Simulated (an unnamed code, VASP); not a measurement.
# Si7Ge3 (amorphous Si0.7Ge0.3) in two plane-wave programs

Aim: how closely do two programs agree when they are given the same cell, functional and k mesh? Of the first pair: The structure shown is the start of the unnamed-code relaxation below; VASP solves that cell, so the two are compared at the walk's first step.

Calculated with the unnamed code; plane waves, with VASP 6.6.1 beside it; PBE.

## (1) The structure

The cell holds 120 atoms: 84 Si and 36 Ge. Cell: a = 13.770 Å, b = 13.770 Å, c = 13.770 Å, α = 90.0°, β = 90.0°, γ = 90.0°. As first built, before any earlier steps moved the atoms or strained the cell (in the runner's words): 120 atoms (84 Si, 36 Ge) placed at random at 3.16 g/cm^3, melted at 3500 K for 10 ps at fixed volume with the Tersoff potential (Tersoff, Phys. Rev. B 39, 5566 (1989)). Quenched from 3500 K to 700 K at 30 K/ps and fixed volume, held 5 ps, then minimised at fixed cell.

## (2) the unnamed code: relaxation, PBE

The unnamed code runs on its default PAW (the set named soft_2) files.

The two programs are compared at the cell with which this relaxation starts, whose forces are those of its first step.

input.yaml reads:

```yaml
crystal:
  lattice:
    - [13.7704, 0.0, 0.0]
    - [0.0, 13.7704, 0.0]
    - [0.0, 0.0, 13.7704]
  atoms:
    - { symbol: Si, position: [0.82817, 0.31382, 0.25925] }
    - { symbol: Si, position: [0.28916, 0.06057, 0.01332] }
    - { symbol: Si, position: [0.19946, 0.93086, 0.08946] }
    - { symbol: Si, position: [0.27107, 0.73087, 0.86859] }
    - { symbol: Si, position: [0.7912, 0.51752, 0.44745] }
    - { symbol: Si, position: [0.28139, 0.0303, 0.44248] }
    - { symbol: Si, position: [0.86604, 0.0414, 0.11582] }
    - { symbol: Si, position: [0.59915, 0.66848, 0.27921] }
    - { symbol: Si, position: [0.40296, 0.2722, 0.1396] }
    - { symbol: Si, position: [0.81139, 0.75902, 0.08202] }
    - { symbol: Si, position: [0.3719, 0.74763, 0.44397] }
    - { symbol: Si, position: [0.75976, 0.11693, 0.47498] }
    - { symbol: Si, position: [0.56412, 0.34667, 0.87447] }
    - { symbol: Si, position: [0.64626, 0.12135, 0.34573] }
    - { symbol: Si, position: [0.9064, 0.74168, 0.53717] }
    - { symbol: Si, position: [0.6327, 0.47762, 0.48946] }
    - { symbol: Si, position: [0.18389, 0.02794, 0.71091] }
    - { symbol: Si, position: [0.43347, 0.45342, 0.90489] }
    - { symbol: Si, position: [0.53923, 0.76905, 0.40934] }
    - { symbol: Si, position: [0.70622, 0.3364, 0.76865] }
    - { symbol: Si, position: [0.30454, 0.35293, 0.26402] }
    - { symbol: Si, position: [0.13106, 0.51374, 0.49473] }
    - { symbol: Si, position: [0.13391, 0.6258, 0.85323] }
    - { symbol: Si, position: [0.08502, 0.60377, 0.16688] }
    - { symbol: Si, position: [0.2091, 0.24323, 0.65548] }
    - { symbol: Si, position: [0.17882, 0.19213, 0.96449] }
    - { symbol: Si, position: [0.7659, 0.62741, 0.31479] }
    - { symbol: Si, position: [0.07723, 0.78567, 0.58427] }
    - { symbol: Si, position: [0.65703, 0.36658, 0.01717] }
    - { symbol: Si, position: [0.90509, 0.15767, 0.24289] }
[... 84 atom lines left out ...]
    - { symbol: Ge, position: [0.67683, 0.98127, 0.79651] }
    - { symbol: Ge, position: [0.88446, 0.43274, 0.13564] }
    - { symbol: Ge, position: [0.41249, 0.72577, 0.00938] }
    - { symbol: Ge, position: [0.75183, 0.11169, 0.99325] }
    - { symbol: Ge, position: [0.11835, 0.17048, 0.79868] }
    - { symbol: Ge, position: [0.95592, 0.98327, 0.76667] }
kpoints:
  mp_grid: { grid: [1, 1, 1] }
hamiltonian:
  xc: pbe
scf:
  occupations: { method: gaussian, width: 0.05 }
output:
  forces: true
relax:
  f_tol: 0.05
  max_steps: 150
  cell: {}
```

On the command line:

```bash
dft run input.yaml --threads 8 --pin off --max-ram 15872MiB --backend cpu --events-out ev --progress --plain --runs-dir out
```

Numbers of over 12 decimals in the logs are rounded to 6 here.

The log of the run:

```text
Engine: dft, x86_64-unknown-linux-gnu
Pseudopotentials: kind: paw
Pseudopotential: Si, paw, valence charge 4, recommended cutoff 420 eV (normal), Si.paw
Pseudopotential: Ge, paw, valence charge 14, recommended cutoff 420 eV (normal), Ge.paw
Functional definition: PBE
  parameter kappa = 0.804
  parameter beta = 0.066725
  exchange = pbe_x(kappa = kappa, mu = beta*pi^2/3)
  correlation = pbe_c(beta = beta)
Crystal: 120 atoms, lattice volume = 2611.197 Å³
Basis set: ecut = 420 eV, 50883 PW (Γ), exchange–correlation on 192×192×192 points (8 copies of the dense FFT grid, shifted against one another)
Bands: 540, of which v1, the nominal top of the filled ones, is band 420 counted from 1 (419 counted from 0)
Symmetry: 1 space group operations
Space group: P1 (ITA 1), of the structure as read, at distance tolerance 1.4e-4 Å
k-points: 1
Non-local potential: Si, projectors of the file, l = 0: 2, l = 1: 2, l = 2: 2
Non-local potential: Ge, projectors of the file, l = 0: 2, l = 1: 2, l = 2: 3, l = 3: 1
PAW form: soft (Blöchl's): semilocal exchange-correlation on the pseudo side does not see the compensation charge
PAW one-centre angular grid: Si, 110 points (default); XC on 64 Gauss nodes
PAW one-centre angular grid: Ge, 590 points (default); XC on 64 Gauss nodes
Initial density: superposition of atomic densities (neutral atoms: chi_scale 0, normalization atom), corrected by the library's trained network
Initial wavefunctions: pseudopotential atomic-orbital guess
Functional: x = pbe(κ = 0.804, μ = 0.219515), c = pbe(β = 0.066725)
SCF iter   1: F=—  HF=-207994.988399 eV  |F-HF|=—  |Δ(HF+E_count)|=         —  Δρ=3.55e-3  dr2=1.43e0  ethr=1.77e-3  ⟨swp⟩=6.0  Hψ=2184  notcnv=0  defer=28
preconditioner: auto → LDOS  [insulator: Δε(μ)=0.086 eV  Ē_g=7.526 eV  σ=0.050 eV  W_gap=0.77  n_scr=484 (ndim 8)  ℏωp=15.9 eV  f_vac=0.021  D(μ)=27.38/eV (n_scr^D=122)  ε∞_Penn≈5.5  β→1.0]
SCF iter   2: F=—  HF=-207994.876954 eV  |F-HF|=—  |Δ(HF+E_count)|=   1.11e-1  Δρ=1.91e-3  dr2=3.94e-1  ethr=1.70e-4  ⟨swp⟩=3.0  Hψ=778  notcnv=0  defer=111
SCF iter   3: F=—  HF=-207994.808663 eV  |F-HF|=—  |Δ(HF+E_count)|=   6.83e-2  Δρ=5.39e-4  dr2=3.51e-2  ethr=4.69e-5  ⟨swp⟩=2.0  Hψ=651  notcnv=0  defer=111
SCF iter   4: F=—  HF=-207994.804321 eV  |F-HF|=—  |Δ(HF+E_count)|=   4.34e-3  Δρ=1.72e-4  dr2=2.67e-3  ethr=4.18e-6  ⟨swp⟩=2.0  Hψ=598  notcnv=0  defer=111
SCF iter   5: F=—  HF=-207994.804084 eV  |F-HF|=—  |Δ(HF+E_count)|=   2.37e-4  Δρ=6.85e-5  dr2=3.17e-4  ethr=3.18e-7  ⟨swp⟩=2.0  Hψ=798  notcnv=0  defer=111
SCF iter   6: F=—  HF=-207994.804101 eV  |F-HF|=—  |Δ(HF+E_count)|=   1.70e-5  Δρ=2.61e-5  dr2=4.77e-5  ethr=3.77e-8  ⟨swp⟩=2.0  Hψ=850  notcnv=0  defer=111
SCF iter   7: F=—  HF=-207994.804931 eV  |F-HF|=—  |Δ(HF+E_count)|=   8.30e-4  Δρ=1.03e-5  dr2=7.00e-6  ethr=5.68e-9  ⟨swp⟩=2.0  Hψ=951  notcnv=0  defer=111
SCF iter   8: F=—  HF=-207994.804931 eV  |F-HF|=—  |Δ(HF+E_count)|=   4.84e-7  Δρ=3.98e-6  dr2=1.27e-6  ethr=8.33e-10  ⟨swp⟩=2.0  Hψ=797  notcnv=0  defer=111
SCF iter   9: F=—  HF=-207994.804931 eV  |F-HF|=—  |Δ(HF+E_count)|=   7.93e-8  Δρ=1.57e-6  dr2=1.75e-7  ethr=1.51e-10  ⟨swp⟩=2.0  Hψ=606  notcnv=0  defer=111
SCF iter  10: F=-207994.804930 eV  HF=-207994.804931 eV  |F-HF|=2.13e-8  |Δ(HF+E_count)|=   1.15e-8  Δρ=6.29e-7  dr2=2.98e-8  ethr=1.19e-11  ⟨swp⟩=4.0  Hψ=1421  notcnv=0
SCF 1 converged in 10 iterations: F = -207994.804930 eV  dr2 = 2.98e-8
  greatest PAW one-centre occupation: 0.998 electrons in one spin orbital (limit 2), on the Ge atom at site 87 (counted from 0), in its partial waves of l = 2
relax step   1: F+E_penalty+E_count = -207994.80493050 eV  Δ(F+E_penalty+E_count) = +0.000e0 eV  max|allowed force component| = 8.704e-1 eV/Å  Δτ_max = 0.0000 Å  P = -0.965 GPa  Ω = 2611.197 Å³  (10 SCF iters, dr2 threshold 1.00e-7 eV, accepted)
Crystal: 120 atoms, lattice volume = 2574.421 Å³
Basis set: ecut = 420 eV, 50359 PW (Γ), exchange–correlation on 192×192×192 points (8 copies of the dense FFT grid, shifted against one another)
Initial density: handed on by an earlier stage of this run
Initial wavefunctions: those handed on with the density
iter 1 solved again at ethr=1.75e-4 eV; its pass at ethr=3.10e-3 eV (dr2=1.47e0 eV) is discarded
SCF iter   1: F=—  HF=-207997.248216 eV  |F-HF|=—  |Δ(HF+E_count)|=         —  Δρ=7.60e-3  dr2=1.49e0  ethr=1.75e-4  ⟨swp⟩=8.0  Hψ=2426  notcnv=0  defer=1
preconditioner: auto → LDOS  [insulator: Δε(μ)=0.128 eV  Ē_g=7.572 eV  σ=0.050 eV  W_gap=0.93  n_scr=476 (ndim 8)  ℏωp=16.0 eV  f_vac=0.018  D(μ)=10.35/eV (n_scr^D=26)  ε∞_Penn≈5.5  β→1.0]
SCF iter   2: F=—  HF=-207997.209176 eV  |F-HF|=—  |Δ(HF+E_count)|=   3.90e-2  Δρ=2.30e-3  dr2=7.69e-1  ethr=1.75e-4  ⟨swp⟩=3.0  Hψ=787  notcnv=0  defer=111
SCF iter   3: F=—  HF=-207997.093002 eV  |F-HF|=—  |Δ(HF+E_count)|=   1.16e-1  Δρ=8.23e-4  dr2=1.09e-1  ethr=9.15e-5  ⟨swp⟩=2.0  Hψ=650  notcnv=0  defer=111
[...]
- { symbol: Si, position: [0.900469, 0.735185, 0.520411] }
    - { symbol: Si, position: [0.636518, 0.476714, 0.483743] }
    - { symbol: Si, position: [0.191847, 0.00447484, 0.690841] }
    - { symbol: Si, position: [0.430984, 0.458973, 0.905448] }
    - { symbol: Si, position: [0.543782, 0.768902, 0.414703] }
    - { symbol: Si, position: [0.702984, 0.340755, 0.762685] }
    - { symbol: Si, position: [0.304444, 0.350486, 0.264289] }
    - { symbol: Si, position: [0.128982, 0.514689, 0.500355] }
    - { symbol: Si, position: [0.122527, 0.622835, 0.851599] }
    - { symbol: Si, position: [0.085437, 0.597335, 0.172492] }
    - { symbol: Si, position: [0.215282, 0.251064, 0.663025] }
    - { symbol: Si, position: [0.190569, 0.197643, 0.960284] }
    - { symbol: Si, position: [0.756847, 0.625479, 0.301329] }
    - { symbol: Si, position: [0.059312, 0.778431, 0.574118] }
    - { symbol: Si, position: [0.658124, 0.365303, 0.00984395] }
    - { symbol: Si, position: [0.903051, 0.148228, 0.226929] }
    - { symbol: Si, position: [0.662683, 0.799347, 0.010719] }
    - { symbol: Si, position: [0.039058, 0.077684, 0.470274] }
    - { symbol: Si, position: [0.578819, 0.632854, 0.536350] }
    - { symbol: Si, position: [0.700401, 0.162714, 0.818710] }
    - { symbol: Si, position: [0.605076, 0.957401, 0.958977] }
    - { symbol: Si, position: [0.057018, 0.156708, 0.051615] }
    - { symbol: Si, position: [0.854057, 0.574855, 0.557603] }
    - { symbol: Si, position: [0.892705, 0.069282, 0.382463] }
[...]
- { symbol: Si, position: [0.380540, 0.347240, 0.415841] }
    - { symbol: Si, position: [0.620921, 0.695086, 0.877390] }
    - { symbol: Si, position: [0.537666, 0.933776, 0.695707] }
    - { symbol: Si, position: [0.868632, 0.743458, 0.356117] }
    - { symbol: Si, position: [0.075001, 0.170769, 0.221235] }
    - { symbol: Si, position: [0.143856, 0.451944, 0.836315] }
    - { symbol: Si, position: [0.031644, 0.986576, 0.053115] }
    - { symbol: Si, position: [0.625053, 0.520604, 0.091651] }
    - { symbol: Ge, position: [0.056577, 0.374007, 0.418257] }
    - { symbol: Ge, position: [0.657710, 0.277304, 0.278409] }
    - { symbol: Ge, position: [0.018003, 0.680451, 0.720099] }
    - { symbol: Ge, position: [0.011601, 0.904449, 0.239346] }
    - { symbol: Ge, position: [0.525350, 0.890942, 0.275150] }
    - { symbol: Ge, position: [0.579909, 0.256542, 0.119590] }
    - { symbol: Ge, position: [0.235842, 0.806680, 0.659653] }
    - { symbol: Ge, position: [0.831660, 0.451096, 0.820118] }
    - { symbol: Ge, position: [0.174835, 0.377794, 0.996680] }
    - { symbol: Ge, position: [0.400407, 0.616556, 0.564001] }
    - { symbol: Ge, position: [0.249034, 0.908535, 0.272671] }
    - { symbol: Ge, position: [0.548439, 0.932519, 0.517683] }
    - { symbol: Ge, position: [0.457089, 0.869792, 0.918473] }
    - { symbol: Ge, position: [0.512883, 0.595909, 0.971419] }
    - { symbol: Ge, position: [0.050048, 0.958236, 0.602088] }
    - { symbol: Ge, position: [0.238367, 0.759375, 0.059629] }
    - { symbol: Ge, position: [0.345403, 0.909901, 0.536216] }
    - { symbol: Ge, position: [0.526427, 0.195523, 0.798366] }
    - { symbol: Ge, position: [0.505651, 0.082045, 0.411011] }
    - { symbol: Ge, position: [0.314259, 0.493829, 0.781936] }
    - { symbol: Ge, position: [0.543900, 0.396384, 0.360925] }
    - { symbol: Ge, position: [0.079328, 0.675257, 0.012670] }
    - { symbol: Ge, position: [0.118848, 0.685096, 0.430723] }
    - { symbol: Ge, position: [0.081448, 0.239143, 0.543429] }
[...]
- { symbol: Ge, position: [0.553129, 0.767666, 0.147498] }
    - { symbol: Ge, position: [0.960559, 0.160497, 0.791851] }
    - { symbol: Ge, position: [0.676776, 0.985200, 0.795942] }
    - { symbol: Ge, position: [0.885239, 0.435605, 0.129269] }
    - { symbol: Ge, position: [0.419096, 0.739267, 0.034482] }
    - { symbol: Ge, position: [0.753471, 0.143597, 0.994877] }
    - { symbol: Ge, position: [0.144784, 0.156173, 0.795319] }
    - { symbol: Ge, position: [0.950971, 0.981032, 0.756510] }
```

Elapsed: 9.6 min, on 8 threads of Intel Xeon Platinum 8259CL at 2.50GHz (Skylake/Cascade Lake), shared host; peak memory 3.9 GiB.

## (3) VASP: single point, PBE, start cell, pair 1

The same cell, functional, mesh and smearing now go to VASP, with its own data sets.

Lines of VASP's logs that name or quote its potential files are left out.

INCAR reads:

```
SYSTEM = Si7Ge3
PREC = Accurate
ENCUT = 410
EDIFF = 1E-06
NELM = 120
ISMEAR = 0
SIGMA = 0.05
LREAL = Auto
ALGO = Normal
GGA = PE
NBANDS = 512
LORBIT = 11
LWAVE = .FALSE.
LCHARG = .FALSE.
ISIF = 2
LASPH = .TRUE.
GGA_COMPAT = .FALSE.
EFERMI = MIDGAP
NCORE = 4
```

POSCAR reads:

```
Si7Ge3
1.0
   13.7704000000      0.0000000000      0.0000000000
    0.0000000000     13.7704000000      0.0000000000
    0.0000000000      0.0000000000     13.7704000000
Si Ge
84 36
Direct
    0.8281676640      0.3138180445      0.2592517283
    0.2891564515      0.0605719514      0.0133184221
    0.1994568059      0.9308589438      0.0894600012
    0.2710669262      0.7308720153      0.8685876953
    0.7911970604      0.5175230930      0.4474525068
    0.2813934236      0.0302968686      0.4424780689
    0.8660387498      0.0414003951      0.1158208912
    0.5991474467      0.6684773137      0.2792075757
    0.4029585197      0.2721997909      0.1395965259
    0.8113925521      0.7590193458      0.0820164992
    0.3718991460      0.7476326033      0.4439667693
    0.7597600651      0.1169319700      0.4749825713
    0.5641230465      0.3466711207      0.8744698774
    0.6462629989      0.1213472376      0.3457270668
    0.9064006855      0.7416778017      0.5371666763
    0.6326976704      0.4776186603      0.4894629059
    0.1838871783      0.0279367339      0.7109089061
    0.4334732470      0.4534218323      0.9048901993
    0.5392290711      0.7690481032      0.4093417766
    0.7062176843      0.3364027189      0.7686486958
    0.3045372683      0.3529309243      0.2640228316
    0.1310564689      0.5137396154      0.4947278220
    0.1339104165      0.6257988148      0.8532286644
    0.0850229478      0.6037733109      0.1668796840
    0.2091006797      0.2432318596      0.6554784175
    0.1788183350      0.1921294951      0.9644890490
    0.7658964155      0.6274109685      0.3147911462
    0.0772308720      0.7856707140      0.5842677046
    0.6570324755      0.3665833963      0.0171672573
    0.9050935340      0.1576715273      0.2428905478
[... 84 atom lines left out ...]
    0.6768285598      0.9812714228      0.7965128101
    0.8844623250      0.4327397897      0.1356387614
    0.4124934642      0.7257668623      0.0093824435
    0.7518300122      0.1116888398      0.9932463835
    0.1183480509      0.1704816127      0.7986768721
    0.9559199442      0.9832684599      0.7666734445
```

KPOINTS reads:

```
Automatic mesh
0
Gamma
1 1 1
0 0 0
```

Potentials, in the order of the species: Si and Ge_d (PBE family, release 64).

On the command line:

```bash
mpirun -np 16 vasp_gam
```

The log of the run:

```text
[banner, memory and clock lines left out]
running   16 mpi-ranks, on    1 nodes
[...]
LDA part: xc-table for (Slater+PW92), standard interpolation
 POSCAR, INCAR and KPOINTS ok, starting setup
[...]
entering main loop
       N       E                     dE             d eps       ncg     rms          rms(c)
DAV:   1     0.151422043158E+05    0.15142E+05   -0.26677E+05  1176   0.293E+03
DAV:   2     0.277804809889E+04   -0.12364E+05   -0.11985E+05  1024   0.775E+02
DAV:   3    -0.145643811769E+03   -0.29237E+04   -0.27398E+04  1168   0.242E+02
DAV:   4    -0.569997240012E+03   -0.42435E+03   -0.40420E+03  1272   0.947E+01
[...]
DAV:  17    -0.585655379842E+03   -0.10138E-04   -0.30286E-05  1176   0.189E-02    0.354E-03
DAV:  18    -0.585655382229E+03   -0.23868E-05   -0.89289E-06   952   0.120E-02    0.184E-03
DAV:  19    -0.585655382824E+03   -0.59493E-06   -0.40907E-06   896   0.763E-03
   1 F= -.58565538E+03 E0= -.58563002E+03  d E =-.507306E-01
```

(Part 1 of 2 ends here.)

[Lines on the potential files, build, host, timing and source positions are cut from VASP's logs without a mark.]

[Logs are printed without paths, hosts, clocks, repeated set-up lines and the standing remarks that a program may print on its own settings, such as how far it seeks lower states.]

[Hosts, paths, dates, database ids (printed as entryN), source tags and the programs' standing remarks are cut or masked in the printed files.]

[VASP runs that did not converge can be left out without a line of their own.]
